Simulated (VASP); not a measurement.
**A VASP 6.6.1 single-point calculation on TlF**

INCAR

```
ISMEAR = -1
IMIX = 1
LCHARG = .FALSE.
EDIFF = 1E-7
ISIF = 2
LREAL = .FALSE.
GGA = PE
ISPIN = 2
LWAVE = .FALSE.
IBRION = -1
AMIX = 0.4
LASPH = .TRUE.
ENCUT = 520
SIGMA = 0.02
MAGMOM = 0.5 0.5
NBANDS = 11
PREC = Accurate
NELM = 120
NSW = 0
```

KPOINTS

```
KPOINTS created by Atomic Simulation Environment
0
Gamma
8 8 8
0 0 0
```

POSCAR

```
Tl F
 1.0000000000000000
     0.0000000000000000    2.8299513256000002    2.7563566042000001
     2.7563566042000001    0.0000000000000000    2.7563566042000001
     2.7563566042000001    2.8299513256000002    0.0000000000000000
 Tl  F
   1   1
Cartesian
  0.0000000000000000  0.0000000000000000  0.0000000000000000
  2.7563566042000001  2.8299513256000002  2.7563566042000001
```

The recommended PBE PAW datasets give the neutral cell 20 valence electrons.

Command

```
mpirun -np 1 vasp_std
```

Question: Predict the outcome of this run.

Answer: It converged. Results: pressure 2.3 GPa; magnetic moment of the cell 0.00 μB.

OSZICAR

```
N       E                     dE             d eps       ncg     rms          rms(c)
DAV:   1     0.113862377738E+03    0.11386E+03   -0.11013E+04  2756   0.163E+03
DAV:   2    -0.243771665333E+01   -0.11630E+03   -0.11353E+03  2964   0.339E+02
DAV:   3    -0.852625366043E+01   -0.60885E+01   -0.59066E+01  2785   0.712E+01
DAV:   4    -0.859421017148E+01   -0.67957E-01   -0.67921E-01  2839   0.758E+00
DAV:   5    -0.859490141559E+01   -0.69124E-03   -0.69123E-03  2783   0.758E-01    0.745E+00
DAV:   6    -0.741189421512E+01    0.11830E+01   -0.72244E+00  2604   0.285E+01    0.354E+00
DAV:   7    -0.742921633775E+01   -0.17322E-01   -0.64095E-01  2602   0.777E+00    0.170E+00
DAV:   8    -0.742889562503E+01    0.32071E-03   -0.38851E-02  2611   0.198E+00    0.919E-01
DAV:   9    -0.743014298683E+01   -0.12474E-02   -0.12029E-02  2644   0.986E-01    0.559E-01
DAV:  10    -0.743119694253E+01   -0.10540E-02   -0.43396E-03  2648   0.596E-01    0.337E-01
...
DAV:  16    -0.743253263908E+01   -0.24065E-04   -0.14456E-05  2674   0.339E-02    0.216E-02
DAV:  17    -0.743254457241E+01   -0.11933E-04   -0.61097E-06  2653   0.220E-02    0.141E-02
DAV:  18    -0.743255045410E+01   -0.58817E-05   -0.26383E-06  2638   0.144E-02    0.929E-03
DAV:  19    -0.743255333803E+01   -0.28839E-05   -0.11667E-06  2626   0.954E-03    0.613E-03
DAV:  20    -0.743255474475E+01   -0.14067E-05   -0.52569E-07  2620   0.638E-03    0.406E-03
DAV:  21    -0.743255542660E+01   -0.68185E-06   -0.24021E-07  2361   0.430E-03    0.269E-03
DAV:  22    -0.743255575462E+01   -0.32802E-06   -0.11215E-07  2080   0.300E-03    0.178E-03
DAV:  23    -0.743255591089E+01   -0.15627E-06   -0.52971E-08  1725   0.209E-03    0.118E-03
DAV:  24    -0.743255598429E+01   -0.73392E-07   -0.25798E-08  1475   0.149E-03
   1 F= -.74325560E+01 E0= -.74325560E+01  d E =-.249431E-12  mag=     0.0000
```

On sound settings PBE gives a gap of 2.03 eV on its mesh and a pressure of 2.3 GPa for the intended cell.

The VASP run behind this (2 atoms in its input) needed 78 s (wall time) on one MPI rank of Intel Xeon Platinum 8488C. The host was shared, so the time is rough.
